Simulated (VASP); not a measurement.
# VSe2 (P-3m1) in VASP: notebook

VSe2 is run at these levels: PBEsol; tasks: single point, relaxation of shape and atoms at fixed volume.

All numbers are computed with VASP 6.6.1; they aren't measurements. Logs are shortened: lines on timing, memory, paths and dates and some standing lists are left out, and cuts for length are marked.

## (1) The cell of the first run

The structure is trigonal, space group P-3m1 (No. 164). Conventional cell: a = 3.282 Å, b = 3.282 Å, c = 6.671 Å, α = 90.00°, β = 90.00°, γ = 120.00°. Within 3.3 Å of V (site symmetry -3m) lie 6 Se at 2.46 Å and 6 V at 3.28 Å. Se (site symmetry 3m) has 3 V at 2.46 Å and 6 Se at 3.28 Å within 3.3 Å.

## (2) Single point, PBEsol (20.75 Å³/atom)

File INCAR:

```
SYSTEM = VSe2
PREC = Accurate
ENCUT = 500
EDIFF = 1E-6
ISMEAR = 0
SIGMA = 0.1
LREAL = .FALSE.
LASPH = .TRUE.
NELM = 120
ALGO = Normal
ISIF = 2
LWAVE = .FALSE.
LCHARG = .TRUE.
GGA = PS
LELF = .TRUE.
LVHAR = .TRUE.
NBANDS = 20
GGA_COMPAT = .FALSE.
```

File KPOINTS:

```
Automatic mesh
0
G
  15 15 8
  0 0 0
```

File POSCAR:

```
VSe2
1.0
    3.2824457337      0.0000000000      0.0000000000
   -1.6412228669      2.8426813919      0.0000000000
    0.0000000000      0.0000000000      6.6705805268
V Se
1 2
Direct
    0.0000000000      0.0000000000      0.0000000000
    0.3333333333      0.6666666667      0.2358213607
    0.6666666667      0.3333333333      0.7641786393
```

Potentials or basis: VASP PAW PBE potentials, release 64 (V_sv, Se).

Command:

```bash
$ cat potpaw_PBE.64/V_sv/POTCAR potpaw_PBE.64/Se/POTCAR > POTCAR
$ mpirun -np 1 vasp_std > vasp.out
```

OUTCAR:

```text
SYSTEM = VSe2
   PREC = Accurate
   ENCUT = 500
   EDIFF = 1E-6
   ISMEAR = 0
   LREAL = .FALSE.
   LASPH = .TRUE.
   NELM = 120
   ISIF = 2
   GGA = PS

 ion  position               nearest neighbor table
   1  0.000  0.000  0.000-   2 2.46   3 2.46   3 2.46   2 2.46   3 2.46   2 2.46
   2  0.333  0.667  0.236-   1 2.46   1 2.46   1 2.46
   3  0.667  0.333  0.764-   1 2.46   1 2.46   1 2.46

  LATTYP: Found a hexagonal cell.
 ALAT       =     3.2824457337
 C/A-ratio  =     2.0321982656

  Lattice vectors:

 A1 = (   3.2824457337,   0.0000000000,   0.0000000000)
 A2 = (  -1.6412228669,   2.8426813919,   0.0000000000)
 A3 = (   0.0000000000,   0.0000000000,   6.6705805268)

Analysis of symmetry for initial positions (statically):
=====================================================================
 Subroutine PRICEL returns:
 Original cell was already a primitive cell.

 Routine SETGRP: Setting up the symmetry group for a
 hexagonal supercell.

 Subroutine GETGRP returns: Found 12 space group operations
 (whereof 12 operations were pure point group operations)
 out of a pool of 24 trial point group operations.

The static configuration has the point symmetry D_3d.

Analysis of symmetry for dynamics (positions and initial velocities):
=====================================================================
 Subroutine PRICEL returns:
 Original cell was already a primitive cell.

 Routine SETGRP: Setting up the symmetry group for a
 hexagonal supercell.

 Subroutine GETGRP returns: Found 12 space group operations
 (whereof 12 operations were pure point group operations)
 out of a pool of 24 trial point group operations.

The dynamic configuration has the point symmetry D_3d.

 Subroutine INISYM returns: Found 12 space group operations
 (whereof 12 operations are pure point group operations),
 and found     1 'primitive' translations

----------------------------------------------------------------------------------------

                                     Primitive cell

  volume of cell :      62.2428

  direct lattice vectors                    reciprocal lattice vectors
     3.282445734  0.000000000  0.000000000     0.304650886  0.175890271  0.000000000
    -1.641222867  2.842681392  0.000000000     0.000000000  0.351780542  0.000000000
     0.000000000  0.000000000  6.670580527     0.000000000  0.000000000  0.149911990

  length of vectors
     3.282445734  3.282445734  6.670580527     0.351780542  0.351780542  0.149911990

  position of ions in fractional coordinates (direct lattice)
     0.000000000  0.000000000  0.000000000
     0.333333333  0.666666667  0.235821361
     0.666666667  0.333333333  0.764178639

  ion indices of the primitive-cell ions
   primitive index   ion index
                 1           1
                 2           2
                 3           3

----------------------------------------------------------------------------------------

 KPOINTS: Automatic mesh

Automatic generation of k-mesh.
 Grid dimensions read from file:
 generate k-points for:   15   15    8

 Generating k-lattice:

  Cartesian coordinates                     Fractional coordinates (reciprocal lattice)
     0.020310059  0.011726018  0.000000000     0.066666667 -0.000000000  0.000000000
     0.000000000  0.023452036  0.000000000     0.000000000  0.066666667  0.000000000
     0.000000000  0.000000000  0.018738999     0.000000000  0.000000000  0.125000000

  Length of vectors
     0.023452036  0.023452036  0.018738999

  Shift w.r.t. Gamma in fractional coordinates (k-lattice)
     0.000000000  0.000000000  0.000000000

 Subroutine IBZKPT returns following result:
 ===========================================

 Found    192 irreducible k-points:

 Following reciprocal coordinates:
            Coordinates               Weight
  0.000000  0.000000  0.000000      1.000000
  0.066667 -0.000000  0.000000      6.000000
  0.133333 -0.000000  0.000000      6.000000
  0.200000 -0.000000  0.000000      6.000000
  0.266667 -0.000000  0.000000      6.000000
  0.333333 -0.000000  0.000000      6.000000
[... 16 lines left out ...]
  0.333333  0.200000  0.000000     12.000000
  0.400000  0.200000  0.000000      6.000000
 [... further k-points ...]
   k-points           NKPTS =    192   k-points in BZ     NKDIM =    192   number of bands    NBANDS=     20
   number of dos      NEDOS =    301   number of ions     NIONS =      3
   total plane-waves  NPLWV =  28800
   dimension x,y,z NGX =    24 NGY =   24 NGZ =   50
   dimension x,y,z NGXF=    48 NGYF=   48 NGZF=  100
   ions per type =               1   2
   NGX,Y,Z   is equivalent  to a cutoff of  12.16, 12.16, 12.46 a.u.
   NGXF,Y,Z  is equivalent  to a cutoff of  24.31, 24.31, 24.92 a.u.
 SYSTEM =  VSe2
   PREC   = accura    normal or accurate (medium, high low for compatibility)
   ISTART =      0    job   : 0-new  1-cont  2-samecut
   ICHARG =      2    charge: 1-file 2-atom 10-const
   ISPIN  =      1    spin polarized calculation?
   LNONCOLLINEAR =      F non collinear calculations
   LSORBIT =      F    spin-orbit coupling
   LASPH  =      T    aspherical Exc in radial PAW
   ENCUT  =  500.0 eV  36.75 Ry    6.06 a.u.   5.98  5.98 12.16*2*pi/ulx,y,z
   NELM   =    120;   NELMIN=  2; NELMDL= -5     # of ELM steps
   EDIFF  = 0.1E-05   stopping-criterion for ELM
   LREAL  =      F    real-space projection
   EDIFFG = 0.1E-04   stopping-criterion for IOM
   NSW    =      0    number of steps for IOM
   IBRION =     -1    ionic relax: 0-MD 1-quasi-New 2-CG
   NFREE  =      0    steps in history (QN), initial steepest desc. (CG)
   ISIF   =      2    stress and relaxation
   ISYM   =      2    0-nonsym 1-usesym 2-fastsym
   POTIM  = 0.5000    time-step for ionic-motion
   TEBEG  =    0.0;   TEEND  =   0.0 temperature during run
   PSTRESS=    0.0 pullay stress
   NELECT =      25.0000    total number of electrons
   NUPDOWN=      -1.0000    fix difference up-down
   EMIN   =  10.00;   EMAX   =-10.00  energy-range for DOS
   EFERMI =   0.00;   METHOD = LEGACY
   ISMEAR =     0;   SIGMA  =   0.10  broadening in eV -4-tet -1-fermi 0-gaus
   EFERMI_NEDOS =   21; number of points for ismear=-14 and -15
   IALGO  =     38    algorithm
   IMIX   =      4    mixing-type and parameters
     AMIX     =   0.40;   BMIX     =  1.00
     AMIX_MAG =   1.60;   BMIX_MAG =  1.00
  volume/ion in A,a.u.               =      20.75       140.01
  Fermi-wavevector in a.u.,A,eV,Ry     =   1.207883  2.282569 19.850662  1.458983
  Thomas-Fermi vector in A             =   2.343508
   LORBIT       =      0    0 simple, 1 ext, 2 COOP (PROOUT), +10 PAW based schemes
   GGA     = PS    functional components
   LHFCALC =     F    Hartree Fock is set to
   AEXX    =    0.0000 exact exchange contribution
   IVDW    =     0    specifies the selected vdW correction
   LEPSILON=     F    determine dielectric tensor
   LRPA    =     F    only Hartree local field effects (RPA)
 non-spin polarized calculation
 Gauss-broadening in eV      SIGMA  =   0.10
  energy-cutoff  :      500.00
  volume of cell :       62.24
 maximum number of plane-waves:      1626
   NGX = 11   NGY = 11   NGZ = 25

 number of electron      24.9999990 magnetization

 Free energy of the ion-electron system (eV)
  ---------------------------------------------------
  ext. energy  EPLUGINS =         0.00000000
  ---------------------------------------------------
  free energy    TOTEN  =       -19.49492390 eV

  energy without entropy =      -19.48236337  energy(sigma->0) =      -19.48864364

 E-fermi :   4.8986     XC(G=0): -10.2269

 val. band max:        4.8769240251   @ k =  -0.1333   0.4000   0.2500
 cond. band min:       4.9000476751   @ k =  -0.1333   0.4667   0.2500
 fundamental gap:      0.0231236500
 Fermi energy:         4.8985522818

 k-point     1 :       0.0000    0.0000    0.0000
  band No.  band energies     occupation
      1     -59.4789      2.00000
      2     -33.4413      2.00000
      3     -33.4413      2.00000
      4     -33.3695      2.00000
      5      -9.7871      2.00000
      6      -8.6499      2.00000
[... 12 lines left out ...]
     19      11.6640      0.00000
     20      14.6236      0.00000

 k-point     2 :       0.0667   -0.0000    0.0000
  band No.  band energies     occupation
      1     -59.4785      2.00000
      2     -33.4460      2.00000
      3     -33.4424      2.00000
      4     -33.3685      2.00000
      5      -9.7241      2.00000
      6      -8.6116      2.00000
[... 12 lines left out ...]
     19      12.0952      0.00000
     20      14.7268      0.00000

 k-point     3 :       0.1333   -0.0000    0.0000
  band No.  band energies     occupation
      1     -59.4772      2.00000
      2     -33.4591      2.00000
      3     -33.4454      2.00000
      4     -33.3658      2.00000
      5      -9.5392      2.00000
      6      -8.5003      2.00000
[... 12 lines left out ...]
     19      12.8060      0.00000
     20      14.5053      0.00000

 k-point     4 :       0.2000   -0.0000    0.0000
  band No.  band energies     occupation
      1     -59.4754      2.00000
      2     -33.4784      2.00000
      3     -33.4499      2.00000
      4     -33.3618      2.00000
      5      -9.2452      2.00000
      6      -8.3274      2.00000
[... 12 lines left out ...]
     19      12.8317      0.00000
     20      14.1371      0.00000

 k-point     5 :       0.2667   -0.0000    0.0000
  band No.  band energies     occupation
      1     -59.4732      2.00000
      2     -33.5005      2.00000
      3     -33.4551      2.00000
      4     -33.3571      2.00000
      5      -8.8666      2.00000
      6      -8.1141      2.00000
[... 12 lines left out ...]
     19      12.3896      0.00000
     20      12.9338      0.00000
[... 353 lines left out ...]
      6      -7.8385      2.00000
[... 12 lines left out ...]
     19      12.8702      0.00000
     20      13.1463      0.00000

 k-point    22 :       0.2667    0.2000    0.0000
  band No.  band energies     occupation
      1     -59.4691      2.00000
      2     -33.5267      2.00000
      3     -33.4801      2.00000
      4     -33.3483      2.00000
      5      -7.9867      2.00000
      6      -7.6632      2.00000
[... 12 lines left out ...]
     19      12.8943      0.00000
     20      13.0257      0.00000

 k-point    23 :       0.3333    0.2000    0.0000
  band No.  band energies     occupation
      1     -59.4681      2.00000
      2     -33.5329      2.00000
      3     -33.4868      2.00000
      4     -33.3461      2.00000
      5      -7.6966      2.00000
      6      -7.5473      2.00000
[... 12 lines left out ...]
     19      12.7961      0.00000
     20      13.3348      0.00000

 k-point    24 :       0.4000    0.2000    0.0000
  band No.  band energies     occupation
      1     -59.4677      2.00000
      2     -33.5350      2.00000
      3     -33.4893      2.00000
      4     -33.3453      2.00000
      5      -7.5613      2.00000
      6      -7.5293      2.00000
[... 12 lines left out ...]
     19      12.7547      0.00000
     20      13.5925      0.00000

 [... further k-points ...]

------------------------ aborting loop because EDIFF is reached ----------------------------------------

  FORCE on cell =-STRESS in cart. coord.  units (eV):
  Direction    XX          YY          ZZ          XY          YZ          ZX
  --------------------------------------------------------------------------------------
  -------------------------------------------------------------------------------------
  Total       -0.3741774     -0.3741774     -0.3107381      0.0000000     -0.0000000      0.0000000
  in kB       -9.6316073     -9.6316073     -7.9986332      0.0000000     -0.0000000      0.0000000
  external PRESSURE =      -9.0872826 kB  Pullay stress =       0.0000000 kB

 VOLUME and BASIS-vectors are now :
 -----------------------------------------------------------------------------
  energy-cutoff  :      500.00
  volume of cell :       62.24
      direct lattice vectors                 reciprocal lattice vectors
     3.282445734  0.000000000  0.000000000     0.304650886  0.175890271  0.000000000
    -1.641222867  2.842681392  0.000000000     0.000000000  0.351780542  0.000000000
     0.000000000  0.000000000  6.670580527     0.000000000  0.000000000  0.149911990

 POSITION                                       TOTAL-FORCE (eV/Angst)
 -----------------------------------------------------------------------------------
      0.00000      0.00000      0.00000        -0.000000      0.000000      0.000000
     -0.00000      1.89512      1.57307         0.000000     -0.000000      0.033743
      1.64122      0.94756      5.09752        -0.000000      0.000000     -0.033743
 -----------------------------------------------------------------------------------
    total drift:                               -0.000000      0.000000      0.000000

  FREE ENERGIE OF THE ION-ELECTRON SYSTEM (eV)
  ---------------------------------------------------
  free  energy   TOTEN  =       -19.4949238979 eV

  energy  without entropy=      -19.4823633728  energy(sigma->0) =      -19.48864364
```

Run time: 3.3 min. Hardware: 1 thread of Intel Xeon Platinum 8375C at 2.90GHz (Ice Lake), shared host; peak memory 0.34 GiB.

Results:

| Property | Result |
| --- | --- |
| Free energy | -19.4949 eV |
| Pressure | -0.9 GPa |
| Largest force | 0.034 eV/Å |
| Band gap on the k mesh | zero (an odd number of electrons rules out a gap without spin polarisation) |

Forces in eV/Å, atoms in the order of the input:
```
V    0.000  0.000  0.000
Se   0.000  0.000  0.034
Se   0.000  0.000 -0.034
```

Caveat: the PAW data sets were made with another functional, which shifts forces and pressure a little; this functional lacks dispersion, which binds layers or chains, so the pressure and a relaxed spacing across them are unreliable; the run has no spin polarisation. With open d or f shells a metallic result of PBEsol can be an artefact of self-interaction; +U or a hybrid may open a gap.

## (3) Relaxation of shape and atoms at fixed volume, PBEsol (17.32 Å³/atom)

This run uses another cell than the first one, of 17.32 Å³/atom.

File INCAR:

```
PREC = Accurate
ENCUT = 500
EDIFF = 1E-7
ISMEAR = 0
SIGMA = 0.1
LREAL = False
LASPH = True
NELM = 120
ALGO = Normal
ISIF = 4
LWAVE = False
LCHARG = False
GGA = PS
IBRION = 2
NSW = 50
EDIFFG = -0.01
GGA_COMPAT = False
NELMIN = 4
```

File KPOINTS:

```
Automatic mesh
0
Gamma
  15 15 8
```

File POSCAR:

```
VSe2
1.0
    3.2193365332      0.0000000000      0.0000000000
   -1.6096682666      2.7880272211      0.0000000000
    0.0000000000      0.0000000000      5.7894976176
V Se
1 2
Direct
    0.0000000000      0.0000000000      0.0000000000
    0.3333333333      0.6666666667      0.2673629887
    0.6666666667      0.3333333333      0.7326370113
```

Potentials or basis: VASP PAW PBE potentials, release 64 (V_sv, Se).

Command:

```bash
$ cat potpaw_PBE.64/V_sv/POTCAR potpaw_PBE.64/Se/POTCAR > POTCAR
$ mpirun -np 1 vasp_std > vasp.out
```

It took 7 min on 1 thread of Intel Xeon Platinum 8375C at 2.90GHz (Ice Lake), shared host; peak memory 0.29 GiB.

Results (log left out):

```yaml
Free_energy: -19.4510 eV
Energy_gained_by_relaxing: 4.3 meV/atom
Ionic_steps: 5
Pressure_after_relaxing: 4.8 GPa
Band_gap_on_the_k_mesh: zero (an odd number of electrons rules out a gap without spin polarisation)
```

Forces in eV/Å, atoms in the order of the input:
```
V    0.000  0.000  0.000
Se   0.000  0.000  0.003
Se   0.000  0.000 -0.003
```

Step by step:
```csv
step,energy change (eV),largest force (eV/Å),pressure (GPa),volume (Å³)
1,0.0000,0.4122,7.04,51.96
2,-0.0093,0.0688,5.58,51.96
3,-0.0095,0.0184,5.37,51.96
4,-0.0118,0.0127,5.13,51.96
5,-0.0129,0.0025,4.83,51.96
```

Final structure:
```yaml
crystal:
  lattice:
    - [3.23652, 0.00000, 0.00000]
    - [-1.61826, 2.80291, 0.00000]
    - [0.00000, 0.00000, 5.72818]
  atoms:
    - { symbol: V, position: [0.00000, 0.00000, 0.00000] }
    - { symbol: Se, position: [0.33333, 0.66667, 0.27305] }
    - { symbol: Se, position: [0.66667, 0.33333, 0.72695] }
```

Levels at points of the mesh, in eV from the Fermi level:
```tsv
k point	band 10	band 11	band 12	band 13	band 14	band 15
(0.00, 0.00, 0.00)	-0.44	-0.09	-0.09	0.23	1.18	1.18
(0.00, 0.00, 0.50)	-2.33	-0.11	-0.11	0.74	0.74	0.75
```

Caveat: the PAW data sets were made with another functional, which shifts forces and pressure a little; the run has no spin polarisation. With open d or f shells a metallic result of PBEsol can be an artefact of self-interaction; +U or a hybrid may open a gap.

The gap in the log of VASP goes by the Fermi energy; the results here count the filled bands.